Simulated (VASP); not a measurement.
# GaIr (Pm-3m) in VASP: notebook

Runs on GaIr. Level: r2SCAN. Tasks: single point.

All numbers are computed with VASP 6.6.1; they aren't measurements. Logs are shortened: lines on timing, memory, paths and dates and some standing lists are left out, and cuts for length are marked.

## (1) The cell of the first run

Symmetry: Pm-3m, No. 221, cubic system. Conventional cell: a = 2.964 Å, b = 2.964 Å, c = 2.964 Å, α = 90.00°, β = 90.00°, γ = 90.00°. Ga (site symmetry m-3m) has 8 Ir at 2.57 Å and 6 Ga at 2.96 Å within 3.4 Å. Ir (site symmetry m-3m) has 8 Ga at 2.57 Å and 6 Ir at 2.96 Å within 3.4 Å.

## (2) Single point, r2SCAN (13.02 Å³/atom)

Input file POSCAR:

```
GaIr
1.0
    2.9643678361      0.0000000000      0.0000000000
    0.0000000000      2.9643678361      0.0000000000
    0.0000000000      0.0000000000      2.9643678361
Ga Ir
1 1
Direct
    0.0000000000      0.0000000000      0.0000000000
    0.5000000000      0.5000000000      0.5000000000
```

Input file INCAR.step1:

```
  PREC = Accurate
  ENCUT = 520
  ISMEAR = 0
  SIGMA = 0.1
  LREAL = False
  LASPH = True
  NELM = 60
  NBANDS = 18
  GGA = PE
  ALGO = Normal
  EDIFF = 1E-4
  LWAVE = True
  LCHARG = False
```

Input file INCAR.step2:

```
  PREC = Accurate
  ENCUT = 520
  EDIFF = 1E-7
  ISMEAR = 0
  SIGMA = 0.1
  LREAL = False
  LASPH = True
  NELM = 60
  ALGO = Normal
  ISIF = 2
  LWAVE = False
  LCHARG = True
  METAGGA = R2SCAN
  LMIXTAU = True
  LELF = True
  LVHAR = True
  NBANDS = 18
  ISTART = 1
```

Input file KPOINTS:

```
Automatic mesh
0
Gamma
  14 14 14
```

Potentials or basis: VASP PAW PBE potentials, release 64 (Ga_d, Ir).

The run is started by

```bash
$ cat potpaw_PBE.64/Ga_d/POTCAR potpaw_PBE.64/Ir/POTCAR > POTCAR
$ cp INCAR.step1 INCAR
$ mpirun -np 1 vasp_std > vasp.out
$ cp INCAR.step2 INCAR
$ mpirun -np 1 vasp_std > vasp.out
```

OUTCAR:

```text
PREC = Accurate
   ENCUT = 520
   EDIFF = 1E-7
   ISMEAR = 0
   LREAL = False
   LASPH = True
   NELM = 60
   ISIF = 2
   METAGGA = R2SCAN
   ISTART = 1

 ion  position               nearest neighbor table
   1  0.000  0.000  0.000-   2 2.57   2 2.57   2 2.57   2 2.57   2 2.57   2 2.57   2 2.57   2 2.57

   2  0.500  0.500  0.500-   1 2.57   1 2.57   1 2.57   1 2.57   1 2.57   1 2.57   1 2.57   1 2.57

  LATTYP: Found a simple cubic cell.
 ALAT       =     2.9643678361

  Lattice vectors:

 A1 = (   2.9643678361,   0.0000000000,   0.0000000000)
 A2 = (   0.0000000000,   2.9643678361,   0.0000000000)
 A3 = (   0.0000000000,   0.0000000000,   2.9643678361)

Analysis of symmetry for initial positions (statically):
=====================================================================
 Subroutine PRICEL returns:
 Original cell was already a primitive cell.

 Routine SETGRP: Setting up the symmetry group for a
 simple cubic supercell.

 Subroutine GETGRP returns: Found 48 space group operations
 (whereof 48 operations were pure point group operations)
 out of a pool of 48 trial point group operations.

The static configuration has the point symmetry O_h .

Analysis of symmetry for dynamics (positions and initial velocities):
=====================================================================
 Subroutine PRICEL returns:
 Original cell was already a primitive cell.

 Routine SETGRP: Setting up the symmetry group for a
 simple cubic supercell.

 Subroutine GETGRP returns: Found 48 space group operations
 (whereof 48 operations were pure point group operations)
 out of a pool of 48 trial point group operations.

The dynamic configuration has the point symmetry O_h .

 Subroutine INISYM returns: Found 48 space group operations
 (whereof 48 operations are pure point group operations),
 and found     1 'primitive' translations

----------------------------------------------------------------------------------------

                                     Primitive cell

  volume of cell :      26.0493

  direct lattice vectors                    reciprocal lattice vectors
     2.964367836  0.000000000  0.000000000     0.337340052  0.000000000  0.000000000
     0.000000000  2.964367836  0.000000000     0.000000000  0.337340052  0.000000000
     0.000000000  0.000000000  2.964367836     0.000000000  0.000000000  0.337340052

  length of vectors
     2.964367836  2.964367836  2.964367836     0.337340052  0.337340052  0.337340052

  position of ions in fractional coordinates (direct lattice)
[... 79 lines left out ...]
   EDIFF  = 0.1E-06   stopping-criterion for ELM
   LREAL  =      F    real-space projection
   EDIFFG = 0.1E-05   stopping-criterion for IOM
   NSW    =      0    number of steps for IOM
   IBRION =     -1    ionic relax: 0-MD 1-quasi-New 2-CG
   NFREE  =      0    steps in history (QN), initial steepest desc. (CG)
   ISIF   =      2    stress and relaxation
   ISYM   =      2    0-nonsym 1-usesym 2-fastsym
   POTIM  = 0.5000    time-step for ionic-motion
   TEBEG  =    0.0;   TEEND  =   0.0 temperature during run
   PSTRESS=    0.0 pullay stress
   NELECT =      22.0000    total number of electrons
   NUPDOWN=      -1.0000    fix difference up-down
   EMIN   =  10.00;   EMAX   =-10.00  energy-range for DOS
   EFERMI =   0.00;   METHOD = LEGACY
   ISMEAR =     0;   SIGMA  =   0.10  broadening in eV -4-tet -1-fermi 0-gaus
   EFERMI_NEDOS =   21; number of points for ismear=-14 and -15
   IALGO  =     38    algorithm
   IMIX   =      4    mixing-type and parameters
     AMIX     =   0.40;   BMIX     =  1.00
     AMIX_MAG =   1.60;   BMIX_MAG =  1.00
  volume/ion in A,a.u.               =      13.02        87.89
  Fermi-wavevector in a.u.,A,eV,Ry     =   1.547451  2.924259 32.580582  2.394605
  Thomas-Fermi vector in A             =   2.652543
   LORBIT       =      0    0 simple, 1 ext, 2 COOP (PROOUT), +10 PAW based schemes
   METAGGA = R2SCAN    functional components
   LHFCALC =     F    Hartree Fock is set to
   AEXX    =    0.0000 exact exchange contribution
   IVDW    =     0    specifies the selected vdW correction
   LEPSILON=     F    determine dielectric tensor
   LRPA    =     F    only Hartree local field effects (RPA)
 non-spin polarized calculation
 Gauss-broadening in eV      SIGMA  =   0.10
  energy-cutoff  :      520.00
  volume of cell :       26.05
 maximum number of plane-waves:       739
 NGX is ok and might be reduce to    24
   NGX = 11   NGY = 11   NGZ = 11

 number of electron      21.9999982 magnetization

 Free energy of the ion-electron system (eV)
  ---------------------------------------------------
  ext. energy  EPLUGINS =         0.00000000
  ---------------------------------------------------
  free energy    TOTEN  =       -64.61476131 eV

  energy without entropy =      -64.61253332  energy(sigma->0) =      -64.61364731

 E-fermi :  10.8263     XC(G=0): -15.2349

 val. band max:       10.7764519340   @ k =   0.4286   0.4286   0.0000
 cond. band min:      10.8512951036   @ k =   0.5000   0.3571   0.0000
 fundamental gap:      0.0748431696
 Fermi energy:        10.8262826616

 k-point     1 :       0.0000    0.0000    0.0000
  band No.  band energies     occupation
      1      -5.6979      2.00000
      2      -5.6979      2.00000
      3      -5.3844      2.00000
      4      -5.3844      2.00000
      5      -5.3844      2.00000
      6      -3.3997      2.00000
[... 481 lines left out ...]
      5      -5.3970      2.00000
      6       0.0432      2.00000
[... 10 lines left out ...]
     17      26.4931      0.00000
     18      27.2587      0.00000

 [... further k-points ...]

------------------------ aborting loop because EDIFF is reached ----------------------------------------

  FORCE on cell =-STRESS in cart. coord.  units (eV):
  Direction    XX          YY          ZZ          XY          YZ          ZX
  --------------------------------------------------------------------------------------
  -------------------------------------------------------------------------------------
  Total        3.0383129      3.0383129      3.0383129      0.0000000     -0.0000000     -0.0000000
  in kB      186.8731054    186.8731054    186.8731054      0.0000000     -0.0000000     -0.0000000
  external PRESSURE =     186.8731054 kB  Pullay stress =       0.0000000 kB

 VOLUME and BASIS-vectors are now :
 -----------------------------------------------------------------------------
  energy-cutoff  :      520.00
  volume of cell :       26.05
      direct lattice vectors                 reciprocal lattice vectors
     2.964367836  0.000000000  0.000000000     0.337340052  0.000000000  0.000000000
     0.000000000  2.964367836  0.000000000     0.000000000  0.337340052  0.000000000
     0.000000000  0.000000000  2.964367836     0.000000000  0.000000000  0.337340052

 POSITION                                       TOTAL-FORCE (eV/Angst)
 -----------------------------------------------------------------------------------
      0.00000      0.00000      0.00000         0.000000      0.000000      0.000000
      1.48218      1.48218      1.48218         0.000000      0.000000      0.000000
 -----------------------------------------------------------------------------------
    total drift:                                0.000000      0.000000     -0.000000

  FREE ENERGIE OF THE ION-ELECTRON SYSTEM (eV)
  ---------------------------------------------------
  free  energy   TOTEN  =       -64.6147613094 eV

  energy  without entropy=      -64.6125333191  energy(sigma->0) =      -64.61364731
```

It took 2.1 min on 1 thread of AMD EPYC 9R45 (Zen 5), shared host; peak memory 0.16 GiB.

Results:

* Free energy: -64.6148 eV
* Pressure: 18.7 GPa
* Band gap on the k mesh: zero (bands 11 and 12 overlap by 0.94 eV)

Caveat: the cell stands under pressure; the PAW data sets were made with another functional, which shifts forces and pressure a little; spin-orbit coupling is left out, which moves the levels of the heavy elements.

## (3) Single point, r2SCAN (13.44 Å³/atom)

This run uses another cell than the first one, of 13.44 Å³/atom.

Input file POSCAR:

```
GaIr
1.0
    2.9955740013      0.0000000000      0.0000000000
    0.0000000000      2.9955740013      0.0000000000
    0.0000000000      0.0000000000      2.9955740013
Ga Ir
1 1
Direct
    0.0000000000      0.0000000000      0.0000000000
    0.5000000000      0.5000000000      0.5000000000
```

Input file INCAR.step1:

```
SYSTEM = GaIr
PREC     = Accurate       ! precision mode
ENCUT    = 520            ! plane-wave cutoff, eV
ISMEAR   = 0              ! smearing method
SIGMA    = 0.1            ! smearing width, eV
LREAL    = .False.        ! projectors in reciprocal space
LASPH    = .True.         ! aspherical terms in the spheres
NELM     = 80             ! most SCF steps
NBANDS   = 18             ! bands
GGA      = PE             ! functional
ALGO     = Normal         ! electronic algorithm
EDIFF    = 1E-4           ! SCF threshold, eV
LWAVE    = .True.         ! write WAVECAR
LCHARG   = .False.        ! write CHGCAR
```

Input file INCAR.step2:

```
SYSTEM = GaIr
PREC     = Accurate       ! precision mode
ENCUT    = 520            ! plane-wave cutoff, eV
EDIFF    = 1E-6           ! SCF threshold, eV
ISMEAR   = 0              ! smearing method
SIGMA    = 0.1            ! smearing width, eV
LREAL    = .False.        ! projectors in reciprocal space
LASPH    = .True.         ! aspherical terms in the spheres
NELM     = 80             ! most SCF steps
ALGO     = Normal         ! electronic algorithm
ISIF     = 2              ! what is computed and relaxed
LWAVE    = .False.        ! write WAVECAR
LCHARG   = .False.        ! write CHGCAR
METAGGA  = R2SCAN         ! meta-GGA
LMIXTAU  = .True.       
NBANDS   = 18             ! bands
ISTART   = 1
```

Input file KPOINTS:

```
Automatic mesh
0
Gamma
  14 14 14
  0 0 0
```

Potentials or basis: VASP PAW PBE potentials, release 64 (Ga_d, Ir).

The run is started by

```bash
$ cat potpaw_PBE.64/Ga_d/POTCAR potpaw_PBE.64/Ir/POTCAR > POTCAR
$ cp INCAR.step1 INCAR
$ mpirun -np 1 vasp_std > vasp.out
$ cp INCAR.step2 INCAR
$ mpirun -np 1 vasp_std > vasp.out
```

OUTCAR:

```text
SYSTEM = GaIr
   PREC = Accurate
   ENCUT = 520
   EDIFF = 1E-6
   ISMEAR = 0
   LREAL = .False.
   LASPH = .True.
   NELM = 80
   ISIF = 2
   METAGGA = R2SCAN
   ISTART = 1

 ion  position               nearest neighbor table
   1  0.000  0.000  0.000-   2 2.59   2 2.59   2 2.59   2 2.59   2 2.59   2 2.59   2 2.59   2 2.59

   2  0.500  0.500  0.500-   1 2.59   1 2.59   1 2.59   1 2.59   1 2.59   1 2.59   1 2.59   1 2.59

  LATTYP: Found a simple cubic cell.
 ALAT       =     2.9955740013

  Lattice vectors:

 A1 = (   2.9955740013,   0.0000000000,   0.0000000000)
 A2 = (   0.0000000000,   2.9955740013,   0.0000000000)
 A3 = (   0.0000000000,   0.0000000000,   2.9955740013)

Analysis of symmetry for initial positions (statically):
=====================================================================
 Subroutine PRICEL returns:
 Original cell was already a primitive cell.

 Routine SETGRP: Setting up the symmetry group for a
 simple cubic supercell.

 Subroutine GETGRP returns: Found 48 space group operations
 (whereof 48 operations were pure point group operations)
 out of a pool of 48 trial point group operations.

The static configuration has the point symmetry O_h .
[... 161 lines left out ...]

 E-fermi :  10.2926     XC(G=0): -15.0193

 val. band max:       10.2594903117   @ k =   0.4286   0.4286   0.0000
 cond. band min:      10.3126674999   @ k =   0.4286   0.4286   0.3571
 fundamental gap:      0.0531771882
 Fermi energy:        10.2926389954

 k-point     1 :       0.0000    0.0000    0.0000
  band No.  band energies     occupation
      1      -6.0795      2.00000
      2      -6.0795      2.00000
      3      -5.7971      2.00000
      4      -5.7971      2.00000
      5      -5.7971      2.00000
      6      -3.5386      2.00000
[... 481 lines left out ...]
      5      -5.8068      2.00000
      6      -0.1862      2.00000
[... 10 lines left out ...]
     17      25.6924      0.00000
     18      26.4916      0.00000

 [... further k-points ...]

------------------------ aborting loop because EDIFF is reached ----------------------------------------

  FORCE on cell =-STRESS in cart. coord.  units (eV):
  Direction    XX          YY          ZZ          XY          YZ          ZX
  --------------------------------------------------------------------------------------
  -------------------------------------------------------------------------------------
  Total        1.5003887      1.5003887      1.5003887      0.0000000      0.0000000      0.0000000
  in kB       89.4281398     89.4281398     89.4281398      0.0000000      0.0000000      0.0000000
  external PRESSURE =      89.4281398 kB  Pullay stress =       0.0000000 kB

 VOLUME and BASIS-vectors are now :
 -----------------------------------------------------------------------------
  energy-cutoff  :      520.00
  volume of cell :       26.88
      direct lattice vectors                 reciprocal lattice vectors
     2.995574001  0.000000000  0.000000000     0.333825838  0.000000000  0.000000000
     0.000000000  2.995574001  0.000000000     0.000000000  0.333825838  0.000000000
     0.000000000  0.000000000  2.995574001     0.000000000  0.000000000  0.333825838

 POSITION                                       TOTAL-FORCE (eV/Angst)
 -----------------------------------------------------------------------------------
      0.00000      0.00000      0.00000         0.000000      0.000000      0.000000
      1.49779      1.49779      1.49779         0.000000      0.000000      0.000000
 -----------------------------------------------------------------------------------
    total drift:                                0.000000      0.000000     -0.000000

  FREE ENERGIE OF THE ION-ELECTRON SYSTEM (eV)
  ---------------------------------------------------
  free  energy   TOTEN  =       -64.6855620703 eV

  energy  without entropy=      -64.6832262399  energy(sigma->0) =      -64.68439416
```

OUTCAR.step1:

```text
SYSTEM = GaIr
   PREC = Accurate
   ENCUT = 520
   ISMEAR = 0
   LREAL = .False.
   LASPH = .True.
[... 727 lines left out ...]
      0.00000      0.00000      0.00000         0.000000      0.000000      0.000000
      1.49779      1.49779      1.49779         0.000000      0.000000      0.000000
 -----------------------------------------------------------------------------------
    total drift:                                0.000000      0.000000     -0.000000

  FREE ENERGIE OF THE ION-ELECTRON SYSTEM (eV)
  ---------------------------------------------------
  free  energy   TOTEN  =       -12.4233878360 eV

  energy  without entropy=      -12.4212814901  energy(sigma->0) =      -12.42233466
```

It took 1.9 min on 1 thread of AMD EPYC 9R45 (Zen 5), shared host; peak memory 0.16 GiB.

What came out:

* Free energy: -64.6856 eV
* Pressure: 8.9 GPa
* Band gap on the k mesh: zero (bands 11 and 12 overlap by 0.86 eV)

Levels at points of the mesh, in eV from the Fermi level:
```tsv
k point	band 7	band 8	band 9	band 10	band 11	band 12	band 13	band 14	band 15	band 16
(0.00, 0.00, 0.00)	-5.67	-5.67	-1.75	-1.75	-1.75	3.99	3.99	3.99	10.29	13.07
(0.50, 0.00, 0.00)	-8.84	-5.30	-4.08	-4.08	-1.70	0.24	8.97	11.68	11.68	11.81
(0.50, 0.50, 0.00)	-5.37	-3.85	-3.85	-3.02	-3.02	-0.24	3.04	3.83	8.94	13.17
(0.50, 0.50, 0.50)	-7.37	-7.37	-1.48	-0.13	-0.13	3.47	3.47	3.47	6.85	7.59
```

Caveat: the cell stands under pressure; the PAW data sets were made with another functional, which shifts forces and pressure a little; spin-orbit coupling is left out, which moves the levels of the heavy elements.

## (4) Single point, r2SCAN

This run uses another cell than the first one, of 13.86 Å³/atom.

Input file POSCAR:

```
GaIr
1.0
    3.0261431943      0.0000000000      0.0000000000
    0.0000000000      3.0261431943      0.0000000000
    0.0000000000      0.0000000000      3.0261431943
Ga Ir
1 1
Direct
    0.0000000000      0.0000000000      0.0000000000
    0.5000000000      0.5000000000      0.5000000000
```

Input file INCAR.step1:

```
SYSTEM = GaIr
ALGO = Normal
EDIFF = 1E-4
ENCUT = 520
GGA = PE
ISMEAR = 0
LASPH = .True.
LCHARG = .False.
LREAL = .False.
LWAVE = .True.
NBANDS = 18
NELM = 60
PREC = Accurate
SIGMA = 0.1
```

Input file INCAR.step2:

```
SYSTEM = GaIr
ALGO = Normal
EDIFF = 1E-6
ENCUT = 520
ISIF = 2
ISMEAR = 0
ISTART = 1
LASPH = .True.
LCHARG = .False.
LMIXTAU = .True.
LREAL = .False.
LWAVE = .False.
METAGGA = R2SCAN
NBANDS = 18
NELM = 60
PREC = Accurate
SIGMA = 0.1
```

Input file KPOINTS:

```
k-points
0
Gamma
  14 14 14
  0 0 0
```

The run is started by

```bash
$ cat potpaw_PBE.64/Ga_d/POTCAR potpaw_PBE.64/Ir/POTCAR > POTCAR
$ cp INCAR.step1 INCAR
$ mpirun -np 1 vasp_std > vasp.out
$ cp INCAR.step2 INCAR
$ mpirun -np 1 vasp_std > vasp.out
```

It took 1.9 min on 1 thread of AMD EPYC 9R45 (Zen 5), shared host; peak memory 0.17 GiB.

It converged, with:

```yaml
Free_energy: -64.7102 eV
Pressure: 0.9 GPa
Band_gap_on_the_k_mesh: zero (bands 11 and 12 overlap by 0.81 eV)
```

Levels at points of the mesh, in eV from the Fermi level:
| k point | band 8 | band 9 | band 10 | band 11 | band 12 | band 13 | band 14 | band 15 |
| --- | --- | --- | --- | --- | --- | --- | --- | --- |
| (0.00, 0.00, 0.00) | -5.40 | -1.67 | -1.67 | -1.67 | 3.99 | 3.99 | 3.99 | 9.87 |
| (0.50, 0.00, 0.00) | -5.04 | -3.89 | -3.89 | -1.62 | 0.23 | 9.02 | 11.39 | 11.39 |
| (0.50, 0.50, 0.00) | -3.67 | -3.67 | -2.89 | -2.89 | -0.23 | 2.91 | 3.62 | 8.83 |
| (0.50, 0.50, 0.50) | -7.05 | -1.51 | -0.12 | -0.12 | 3.46 | 3.46 | 3.46 | 6.60 |

Caveat: the PAW data sets were made with another functional, which shifts forces and pressure a little; spin-orbit coupling is left out, which moves the levels of the heavy elements.

## (5) Summary

```csv
cell,gap on the mesh (eV),pressure (GPa)
"a = 2.964 Å, 2 atoms",none,18.7
"a = 2.996 Å, 2 atoms",none,8.9
"a = 3.026 Å, 2 atoms",none,0.9
```

Alike in all rows: task single point; level r2SCAN; potentials or basis VASP PAW PBE potentials, release 64 (Ga_d, Ir); no spin polarisation; k mesh 14 × 14 × 14; cutoff (eV) 520; smearing gaussian 0.1 eV.

Caveats: the PAW data sets were made with another functional, which shifts forces and pressure a little; spin-orbit coupling is left out, which moves the levels of the heavy elements; the cell stands under pressure (at least some runs).

Total energies depend on the potentials used, so only differences within one code and one set of settings carry meaning.

The gap in the log of VASP goes by the Fermi energy; the results here count the filled bands.